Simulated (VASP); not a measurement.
# EuCd2Sb2: magnetic orders, part 2 of 3

Is EuCd2Sb2 a ferromagnet or an antiferromagnet at this level? The start is a computed cell from the Materials Project.

VASP 6.6.1, plane waves and PAW; the level of theory is named at each step.

So far. Step 2 (Magnetic order, 5 atoms, start order ferro): The largest moment at the end is 6.75 μB, and the moments of the cell sum to 7.00 μB.

## 3. Magnetic order, 10 atoms, start order antiferro q=(0,1/2,0)

This step: PBE, DFT+U (Eu f 6 eV), spin-polarised, from moments of both signs; plane waves and PAW (Eu, Cd, Sb) (VASP 6.6.1).

System of this step: EuCd2Sb2. It takes space group P-3m1 (No. 164, trigonal). The conventional cell has a = 4.744 Å, b = 4.744 Å, c = 7.705 Å, α = 90.00°, β = 90.00°, γ = 120.00°. Nearest to Eu lie 6 Sb at 3.33 Å. Nearest to Cd lie 4 Sb at 2.89 to 3.00 Å. Nearest to Sb lie 4 Cd at 2.89 to 3.00 Å and 3 Eu at 3.33 Å. Farther neighbours are not listed.

INCAR

```
SYSTEM = EuCd2Sb2
PREC = Accurate
ENCUT = 420
EDIFF = 1E-06
NELM = 150
ISMEAR = -1
SIGMA = 0.15
LREAL = .FALSE.
ALGO = Normal
GGA = PE
NBANDS = 63
ISPIN = 2
MAGMOM = 7 -7 0 0 0 0 0 0 0 0
LDAU = .TRUE.
LDAUTYPE = 2
LDAUL = 3 -1 -1
LDAUU = 6 0 0
LDAUJ = 0 0 0
LDAUPRINT = 1
LASPH = .TRUE.
LMAXMIX = 6
AMIX = 0.2
BMIX = 1E-04
AMIX_MAG = 0.8
BMIX_MAG = 1E-04
LORBIT = 11
LWAVE = .FALSE.
LCHARG = .TRUE.
KPAR = 4
```

POSCAR

```
EuCd2Sb2
1.0
    4.7439215846      0.0000000000      0.0000000000
   -4.7439215846      8.2167132116      0.0000000000
    0.0000000000      0.0000000000      7.7045181700
Eu Cd Sb
2 4 4
Direct
    0.0000000000      0.0000000000      0.0000000000
    0.0000000000      0.5000000000      0.0000000000
    0.6666666700      0.1666666650      0.3653041900
    0.6666666700      0.6666666650      0.3653041900
    0.3333333300      0.3333333350      0.6346958100
    0.3333333300      0.8333333350      0.6346958100
    0.6666666700      0.1666666650      0.7544120900
    0.6666666700      0.6666666650      0.7544120900
    0.3333333300      0.3333333350      0.2455879100
    0.3333333300      0.8333333350      0.2455879100
```

KPOINTS

```
Automatic mesh
0
Gamma
8 4 6
0 0 0
```

PAW data sets: Eu, Cd and Sb (PBE family, release 64).

Launch:

```
$ mpirun -np 4 vasp_std
```

What it wrote:

```text
[banner, memory and clock lines left out]
running    4 mpi-ranks, on    1 nodes
 distrk:  each k-point on    1 cores,    4 groups
 distr:  one band on    1 cores,    1 groups

 POSCAR found type information on POSCAR EuCdSb
 POSCAR found :  3 types and      10 ions
 LDA part: xc-table for (Slater+PW92), standard interpolation
 POSCAR, INCAR and KPOINTS ok, starting setup
 FFT: planning ... GRIDC
 FFT: planning ... GRID_SOFT
 FFT: planning ... GRID
 WAVECAR not read
 entering main loop
       N       E                     dE             d eps       ncg     rms          rms(c)
DAV:   1     0.996915131583E+03    0.99692E+03   -0.33687E+04 23774   0.409E+03
DAV:   2     0.192853883330E+03   -0.80406E+03   -0.75494E+03 28347   0.811E+02
DAV:   3    -0.121311173307E+02   -0.20499E+03   -0.19734E+03 25094   0.257E+02
DAV:   4    -0.320510102781E+02   -0.19920E+02   -0.19760E+02 28409   0.789E+01
DAV:   5    -0.355569700052E+02   -0.35060E+01   -0.34970E+01 32144   0.264E+01    0.593E+01
DAV:   6    -0.459264200038E+02   -0.10369E+02   -0.12403E+01 28768   0.256E+01    0.271E+01
DAV:   7    -0.461701002163E+02   -0.24368E+00   -0.41917E+00 33008   0.348E+01    0.173E+01
DAV:   8    -0.461020705322E+02    0.68030E-01   -0.75033E-01 31925   0.125E+01    0.142E+01
DAV:   9    -0.461049567578E+02   -0.28862E-02   -0.29677E-01 28667   0.711E+00    0.105E+01
DAV:  10    -0.461415220950E+02   -0.36565E-01   -0.19276E-01 26154   0.232E+00    0.610E+00
DAV:  11    -0.461408216657E+02    0.70043E-03   -0.46821E-02 30498   0.315E+00    0.384E+00
DAV:  12    -0.461413430768E+02   -0.52141E-03   -0.15242E-02 27175   0.191E+00    0.386E+00
DAV:  13    -0.461437900698E+02   -0.24470E-02   -0.15050E-02 30352   0.546E-01    0.301E+00
DAV:  14    -0.461432984352E+02    0.49163E-03   -0.41561E-03 27017   0.616E-01    0.114E+00
DAV:  15    -0.461434754695E+02   -0.17703E-03   -0.24456E-03 29911   0.235E-01    0.295E-01
DAV:  16    -0.461435068278E+02   -0.31358E-04   -0.39554E-04 27596   0.234E-01    0.215E-01
DAV:  17    -0.461435266207E+02   -0.19793E-04   -0.24000E-04 29162   0.730E-02    0.445E-01
DAV:  18    -0.461435236769E+02    0.29438E-05   -0.64349E-05 22945   0.475E-02    0.279E-01
DAV:  19    -0.461435256956E+02   -0.20187E-05   -0.27449E-05 25943   0.396E-02    0.191E-01
DAV:  20    -0.461435262831E+02   -0.58746E-06   -0.61438E-06 17088   0.193E-02
   1 F= -.46143526E+02 E0= -.46115172E+02  d E =-.567091E-01  mag=     0.0000
```

Wall time 20 min (4 MPI ranks of Intel Xeon Platinum 8375C at 2.90GHz (Ice Lake), shared host); peak memory 5.5 GiB; 81 min of CPU time.

Parts of OUTCAR (step 3):

```text
  LATTYP: Found a simple orthorhombic cell.
 ALAT       =     4.7439215846
 B/A-ratio  =     1.6240821086
 C/A-ratio  =     1.7320508076

 Subroutine GETGRP returns: Found  4 space group operations
 (whereof  4 operations were pure point group operations)

The static configuration has the point symmetry C_2h.

 Found     66 irreducible k-points:

   k-points           NKPTS =     66   k-points in BZ     NKDIM =     66   number of bands    NBANDS=     63

   dimension x,y,z NGX =    32 NGY =   64 NGZ =   54
   dimension x,y,z NGXF=    64 NGYF=  128 NGZF=  108

   ENCUT  =  420.0 eV  30.87 Ry    5.56 a.u.   7.93 15.85 12.87*2*pi/ulx,y,z

   NELECT =     102.0000    total number of electrons

atom =   1  type =  1  l = 3

 onsite density matrix

spin component  1

  0.9762 -0.0000 -0.0000 -0.0015  0.0000  0.0001  0.0000
 -0.0000  0.9764 -0.0000 -0.0000  0.0017  0.0000 -0.0001
 -0.0000 -0.0000  0.9771  0.0000 -0.0000  0.0015 -0.0000
 -0.0015 -0.0000  0.0000  0.9783  0.0000  0.0000 -0.0000
  0.0000  0.0017 -0.0000  0.0000  0.9770  0.0000  0.0000
  0.0001  0.0000  0.0015  0.0000  0.0000  0.9764 -0.0000
  0.0000 -0.0001 -0.0000 -0.0000  0.0000 -0.0000  0.9786

spin component  2

  0.0008  0.0000 -0.0000  0.0007  0.0000 -0.0000  0.0000
  0.0000  0.0013  0.0000  0.0000 -0.0002 -0.0000 -0.0000
 -0.0000  0.0000  0.0006 -0.0000  0.0000 -0.0002  0.0000
  0.0007  0.0000 -0.0000  0.0006 -0.0000 -0.0000 -0.0000
  0.0000 -0.0002  0.0000 -0.0000  0.0006 -0.0000  0.0000
 -0.0000 -0.0000 -0.0002 -0.0000 -0.0000  0.0013 -0.0000
  0.0000 -0.0000  0.0000 -0.0000  0.0000 -0.0000  0.0005

 occupancies and eigenvectors

  o =  0.0001  v =  0.0000  0.0000  0.0000  0.0000  0.0000  0.0000  0.0000 -0.6529 -0.0000  0.0021  0.7575  0.0000  0.0007  0.0000      0.0000  0.0000  0.0000  0.0000  0.0000  0.0000  0.0000  0.0000  0.0000  0.0000  0.0000  0.0000  0.0000  0.0000
  o =  0.0005  v =  0.0000  0.0000  0.0000  0.0000  0.0000  0.0000  0.0000  0.0000 -0.0209 -0.0000 -0.0000 -0.0956 -0.0000  0.9952      0.0000  0.0000  0.0000  0.0000  0.0000  0.0000  0.0000  0.0000  0.0000  0.0000  0.0000  0.0000  0.0000  0.0000
  o =  0.0005  v =  0.0000  0.0000  0.0000  0.0000  0.0000  0.0000  0.0000  0.0000 -0.2460  0.0000 -0.0000 -0.9643  0.0000 -0.0978      0.0000  0.0000  0.0000  0.0000  0.0000  0.0000  0.0000  0.0000  0.0000  0.0000  0.0000  0.0000  0.0000  0.0000
  o =  0.0005  v =  0.0000  0.0000  0.0000  0.0000  0.0000  0.0000  0.0000  0.0078  0.0000  0.9707  0.0038  0.0000  0.2402  0.0000      0.0000  0.0000  0.0000  0.0000  0.0000  0.0000  0.0000  0.0000  0.0000  0.0000  0.0000  0.0000  0.0000  0.0000
  o =  0.0014  v =  0.0000  0.0000  0.0000  0.0000  0.0000  0.0000  0.0000 -0.0000  0.9691  0.0000 -0.0000 -0.2468 -0.0000 -0.0033      0.0000  0.0000  0.0000  0.0000  0.0000  0.0000  0.0000  0.0000  0.0000  0.0000  0.0000  0.0000  0.0000  0.0000
  o =  0.0014  v =  0.0000  0.0000  0.0000  0.0000  0.0000  0.0000  0.0000 -0.5156 -0.0000  0.1815 -0.4443  0.0000 -0.7098  0.0000      0.0000  0.0000  0.0000  0.0000  0.0000  0.0000  0.0000  0.0000  0.0000  0.0000  0.0000  0.0000  0.0000  0.0000
  o =  0.0014  v =  0.0000  0.0000  0.0000  0.0000  0.0000  0.0000  0.0000 -0.5548 -0.0000 -0.1575 -0.4784  0.0000  0.6622  0.0000      0.0000  0.0000  0.0000  0.0000  0.0000  0.0000  0.0000  0.0000  0.0000  0.0000  0.0000  0.0000  0.0000  0.0000
  o =  0.9750  v = -0.0000  0.7676  0.0000 -0.0000 -0.6405 -0.0000  0.0214  0.0000  0.0000  0.0000  0.0000  0.0000  0.0000  0.0000      0.0000  0.0000  0.0000  0.0000  0.0000  0.0000  0.0000  0.0000  0.0000  0.0000  0.0000  0.0000  0.0000  0.0000
  o =  0.9752  v =  0.2751 -0.0000  0.5870  0.1364  0.0000 -0.7491 -0.0000  0.0000  0.0000  0.0000  0.0000  0.0000  0.0000  0.0000      0.0000  0.0000  0.0000  0.0000  0.0000  0.0000  0.0000  0.0000  0.0000  0.0000  0.0000  0.0000  0.0000  0.0000
  o =  0.9754  v =  0.8404  0.0000 -0.2103  0.4458 -0.0000  0.2251  0.0000  0.0000  0.0000  0.0000  0.0000  0.0000  0.0000  0.0000      0.0000  0.0000  0.0000  0.0000  0.0000  0.0000  0.0000  0.0000  0.0000  0.0000  0.0000  0.0000  0.0000  0.0000
  o =  0.9783  v = -0.0283 -0.0000 -0.7816 -0.0008 -0.0000 -0.6231 -0.0000  0.0000  0.0000  0.0000  0.0000  0.0000  0.0000  0.0000      0.0000  0.0000  0.0000  0.0000  0.0000  0.0000  0.0000  0.0000  0.0000  0.0000  0.0000  0.0000  0.0000  0.0000
  o =  0.9784  v =  0.0000  0.6319 -0.0000 -0.0000  0.7620 -0.0000  0.1416  0.0000  0.0000  0.0000  0.0000  0.0000  0.0000  0.0000      0.0000  0.0000  0.0000  0.0000  0.0000  0.0000  0.0000  0.0000  0.0000  0.0000  0.0000  0.0000  0.0000  0.0000
  o =  0.9786  v = -0.0000 -0.1070  0.0000  0.0000 -0.0952  0.0000  0.9897  0.0000  0.0000  0.0000  0.0000  0.0000  0.0000  0.0000      0.0000  0.0000  0.0000  0.0000  0.0000  0.0000  0.0000  0.0000  0.0000  0.0000  0.0000  0.0000  0.0000  0.0000
  o =  0.9791  v =  0.4660 -0.0000 -0.0147 -0.8847 -0.0000 -0.0016  0.0000  0.0000  0.0000  0.0000  0.0000  0.0000  0.0000  0.0000      0.0000  0.0000  0.0000  0.0000  0.0000  0.0000  0.0000  0.0000  0.0000  0.0000  0.0000  0.0000  0.0000  0.0000

atom =   2  type =  1  l = 3

 onsite density matrix

spin component  1

  0.0008  0.0000 -0.0000  0.0007 -0.0000 -0.0000  0.0000
  0.0000  0.0013 -0.0000  0.0000 -0.0002  0.0000 -0.0000
 -0.0000 -0.0000  0.0006 -0.0000  0.0000 -0.0002  0.0000
[...]
o =  0.9783  v =  0.0000  0.0000  0.0000  0.0000  0.0000  0.0000  0.0000 -0.0283 -0.0000 -0.7816 -0.0008 -0.0000 -0.6231 -0.0000      0.0000  0.0000  0.0000  0.0000  0.0000  0.0000  0.0000  0.0000  0.0000  0.0000  0.0000  0.0000  0.0000  0.0000
  o =  0.9784  v =  0.0000  0.0000  0.0000  0.0000  0.0000  0.0000  0.0000  0.0000 -0.6319  0.0000 -0.0000 -0.7620  0.0000 -0.1416      0.0000  0.0000  0.0000  0.0000  0.0000  0.0000  0.0000  0.0000  0.0000  0.0000  0.0000  0.0000  0.0000  0.0000
  o =  0.9786  v =  0.0000  0.0000  0.0000  0.0000  0.0000  0.0000  0.0000  0.0000 -0.1070  0.0000 -0.0000 -0.0952  0.0000  0.9897      0.0000  0.0000  0.0000  0.0000  0.0000  0.0000  0.0000  0.0000  0.0000  0.0000  0.0000  0.0000  0.0000  0.0000
  o =  0.9791  v =  0.0000  0.0000  0.0000  0.0000  0.0000  0.0000  0.0000  0.4660  0.0000 -0.0147 -0.8847  0.0000 -0.0016 -0.0000      0.0000  0.0000  0.0000  0.0000  0.0000  0.0000  0.0000  0.0000  0.0000  0.0000  0.0000  0.0000  0.0000  0.0000

 E-fermi :   4.0295

 spin component 1
 k-point     1 :       0.0000    0.0000    0.0000
  band No.  band energies     occupation
    ...
     47       2.5142      0.99996
     48       2.5449      0.99995
     49       3.7157      0.89012
     50       4.0037      0.54294
     51       4.0051      0.54069
     52       4.2396      0.19776
     53       4.2928      0.14741
     54       4.5317      0.03398
     55       5.7534      0.00001
     56       5.9178      0.00000
    ...

 k-point     2 :       0.1250    0.0000    0.0000
  band No.  band energies     occupation
    ...
     47       2.4885      0.99997
     48       2.5002      0.99996
     49       2.8466      0.99962
     50       3.6503      0.92611
     51       3.7802      0.84056
     52       4.5905      0.02321
     53       5.1094      0.00075
     54       5.2250      0.00035
     55       5.9034      0.00000
     56       6.0954      0.00000
    ...

 k-point     3 :       0.2500    0.0000    0.0000
  band No.  band energies     occupation
    ...
     47       2.4208      0.99998
     48       2.4750      0.99997
     49       2.6003      0.99993
     50       3.0733      0.99830
     51       3.0935      0.99805
     52       4.8514      0.00415
     53       5.5855      0.00003
     54       5.7570      0.00001
     55       6.3796      0.00000
     56       6.4306      0.00000
    ...

 k-point     4 :       0.3750    0.0000    0.0000
  band No.  band energies     occupation
    ...
     47       2.4239      0.99998
     48       2.4684      0.99997
     49       2.4980      0.99996
     50       2.5343      0.99995
     51       2.6904      0.99987
     52       4.4723      0.04966
     53       5.1236      0.00068
     54       5.9377      0.00000
     55       6.1150      0.00000
     56       6.3262      0.00000
    ...

  Total        2.0237166      2.0343343      1.6772502      0.0000000      0.0025123      0.0000000
  in kB       10.7964046     10.8530494      8.9480279      0.0000000      0.0134029      0.0000000
  external PRESSURE =      10.1991606 kB  Pullay stress =       0.0000000 kB

  energy-cutoff  :      420.00
  volume of cell :      300.32
      direct lattice vectors                 reciprocal lattice vectors
     4.743921585  0.000000000  0.000000000     0.210796064  0.121703165  0.000000000
    -4.743921585  8.216713212  0.000000000     0.000000000  0.121703165  0.000000000
     0.000000000  0.000000000  7.704518170     0.000000000  0.000000000  0.129793970

 POSITION                                       TOTAL-FORCE (eV/Angst)
 -----------------------------------------------------------------------------------
      0.00000      0.00000      0.00000        -0.000000      0.000000      0.000000
     -2.37196      4.10836      0.00000         0.000000     -0.000000      0.000000
      2.37196      1.36945      2.81449         0.000000      0.000211      0.015439
      0.00000      5.47781      2.81449         0.000000      0.000211      0.015439
     -0.00000      2.73890      4.89003        -0.000000     -0.000211     -0.015439
     -2.37196      6.84726      4.89003        -0.000000     -0.000211     -0.015439
      2.37196      1.36945      5.81238         0.000000     -0.000190      0.034624
      0.00000      5.47781      5.81238         0.000000     -0.000190      0.034624
     -0.00000      2.73890      1.89214        -0.000000      0.000190     -0.034624
     -2.37196      6.84726      1.89214         0.000000      0.000190     -0.034624
 -----------------------------------------------------------------------------------
    total drift:                               -0.000000     -0.000000     -0.000000

  FREE ENERGIE OF THE ION-ELECTRON SYSTEM (eV)
  ---------------------------------------------------
  free  energy   TOTEN  =       -46.1435262831 eV

  energy  without entropy=      -46.0868171338  energy(sigma->0) =      -46.11517171

 total charge
# of ion       s       p       d       f       tot
--------------------------------------------------
    1        2.031   5.763   0.249   6.838  14.881
    2        2.031   5.763   0.249   6.838  14.881
    3        0.481   0.302   9.512   0.000  10.294
    4        0.481   0.302   9.512   0.000  10.294
    5        0.481   0.302   9.512   0.000  10.294
    6        0.481   0.302   9.512   0.000  10.294
    7        1.128   1.358   0.015   0.000   2.501
    8        1.128   1.358   0.015   0.000   2.501
    9        1.128   1.358   0.015   0.000   2.501
   10        1.128   1.358   0.015   0.000   2.501
--------------------------------------------------
tot         10.496  18.166  38.606  13.676  80.945

 magnetization (x)
# of ion       s       p       d       f       tot
--------------------------------------------------
    1       -0.013  -0.117   0.051   6.827   6.749
    2        0.013   0.117  -0.051  -6.827  -6.749
    3        0.000   0.003  -0.000   0.000   0.003
    4       -0.000  -0.003   0.000   0.000  -0.003
    5       -0.000  -0.003   0.000   0.000  -0.003
    6        0.000   0.003  -0.000   0.000   0.003
    7       -0.001  -0.002   0.000   0.000  -0.002
    8        0.001   0.002  -0.000   0.000   0.002
    9        0.001   0.002  -0.000   0.000   0.002
   10       -0.001  -0.002   0.000   0.000  -0.002
--------------------------------------------------
tot          0.000   0.000   0.000   0.000   0.000

[... 6 further parts left out ...]
```

The magnetic state follows from one typed start and may not be the lowest.

Numbers from this step:

```yaml
electronic_cycles: 20
electrons: 102
free_energy_toten: -46.14 eV
energy_at_zero_smearing: -46.12 eV
fermi_energy: 4.029 eV
```

Spin moment in the PAW sphere by atom:

| atom | spin moment in the PAW sphere (μB) |
| --- | --- |
| Eu1 | 6.75 |
| Eu2 | -6.75 |
| Cd3 | 0.00 |
| Cd4 | 0.00 |
| Cd5 | 0.00 |
| Cd6 | 0.00 |
| Sb7 | 0.00 |
| Sb8 | 0.00 |
| Sb9 | 0.00 |
| Sb10 | 0.00 |

Spin density in the bc plane at fractional x = 0.333, with atoms of Cd and Sb within 0.2 Å of it.

Values in units of 1e-2 e/Å³, 11 rows by 16 columns, each cell a mean:
```
 0.9  1.4  0.9  0.4  0.1  0.0 -0.2 -0.4 -0.9 -1.4 -0.9 -0.4 -0.1  0.0  0.2  0.4
 0.4  0.7  0.5  0.2  0.1  0.0 -0.1 -0.2 -0.4 -0.7 -0.5 -0.2 -0.1  0.0  0.1  0.2
 0.1  0.1  0.1  0.0  0.0  0.0  0.0 -0.1 -0.1 -0.1 -0.1  0.0  0.0  0.0  0.0  0.1
 0.0  0.0 -0.1 -0.1  0.0  0.0  0.0  0.0  0.0  0.0  0.1  0.1  0.0  0.0  0.0  0.0
 0.0  0.0 -0.1 -0.1  0.0  0.0  0.0  0.0  0.0  0.0  0.1  0.1  0.0  0.0  0.0  0.0
 0.0  0.0  0.0  0.0  0.0  0.0  0.0 -0.1  0.0  0.0  0.0  0.0  0.0  0.0  0.0  0.1
 0.0  0.0  0.0  0.0  0.0  0.0 -0.1 -0.1  0.0  0.0  0.0  0.0  0.0  0.0  0.1  0.1
 0.1  0.1  0.1 -0.1 -0.1  0.0  0.1  0.0 -0.1 -0.1 -0.1  0.1  0.1  0.0 -0.1  0.0
 0.2  0.2  0.2  0.0 -0.1  0.0  0.2  0.0 -0.2 -0.2 -0.2  0.0  0.1  0.0 -0.2  0.0
 0.5  0.6  0.5  0.3  0.2  0.1  0.0 -0.3 -0.5 -0.6 -0.5 -0.3 -0.2 -0.1  0.0  0.3
 1.0  1.4  1.0  0.4  0.2  0.0 -0.2 -0.4 -1.0 -1.4 -1.0 -0.4 -0.2  0.0  0.2  0.4
```
Columns run along b (9.5 Å), rows up along c (7.7 Å). Atoms in or near the plane, at fractional coordinates: Cd at (0.33, 0.63), Cd at (0.83, 0.63), Sb at (0.33, 0.25), Sb at (0.83, 0.25).

[end of part 2 of 3]

[Lines on the potential files, build, host, timing and source positions are cut from VASP's logs without a mark.]

[Logs are printed without paths, hosts, clocks, repeated set-up lines and the standing remarks that a program may print on its own settings, such as how far it seeks lower states.]

[Hosts, paths, dates, database ids (printed as entryN), source tags and the programs' standing remarks are cut or masked in the printed files.]

[Runs that stopped without an error message from VASP are left out.]

[In band tables of VASP the shares of atoms and orbitals are scaled to a sum of 1 inside the atoms' spheres.]
